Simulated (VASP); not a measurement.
Crystal: CeSi2Pd2.

```
CELL_PARAMETERS angstrom
-2.11782 2.11782 4.95309
2.11782 -2.11782 4.95309
2.11782 2.11782 -4.95309
ATOMIC_POSITIONS crystal
Ce 0.00000 0.00000 0.00000
Pd 0.75000 0.25000 0.50000
Pd 0.25000 0.75000 0.50000
Si 0.38090 0.38090 0.00000
Si 0.61910 0.61910 0.00000
```

The cell is a database's computed one.

Base run:

```yaml
Program: VASP 6.6.1
Functional: PBE
Potentials_or_basis: VASP PAW PBE potentials, release 64 (Ce, Pd, Si)
Cutoff: 520 eV
k_mesh: 9 × 9 × 9
Occupations: fermi-dirac, width 0.05 eV
Spin: collinear spin, ferromagnetic start
Starting_moments: "[1.0, 0.0, 0.0, 0.0, 0.0] μB"
```

Its results: pressure 0.0 GPa; net moment 0.57 μB per cell; site moments Ce +0.53; Pd -0.00; Si -0.00 μB; largest force 0.120 eV/Å.

Problem. The run is repeated on the same cell with these changes: functional from PBE to AM05. What comes out?

Solution. Pressure -5.5 GPa; net moment 0.43 μB per cell; site moments Ce +0.40; Pd -0.00; Si -0.00 μB; largest force 0.103 eV/Å.

AM05 binds more tightly than PBE, so the same cell stands under less pressure.

Caveats: the magnetic or orbital state may not be the lowest; the PAW data sets were made with another functional, which shifts forces and pressure a little (some runs).

Wall time of the runs with 5 atoms in the input: AM05 band structure, 19 min on one MPI rank of Intel Xeon Platinum 8559C (Emerald Rapids); PBE band structure, 23 min on one MPI rank of Intel Xeon Platinum 8488C (Sapphire Rapids). Launch command: `mpirun -np 1 vasp_std > vasp.out`. The times give a sense of scale, and aren't a controlled comparison. The hosts were shared, so the times are rough.
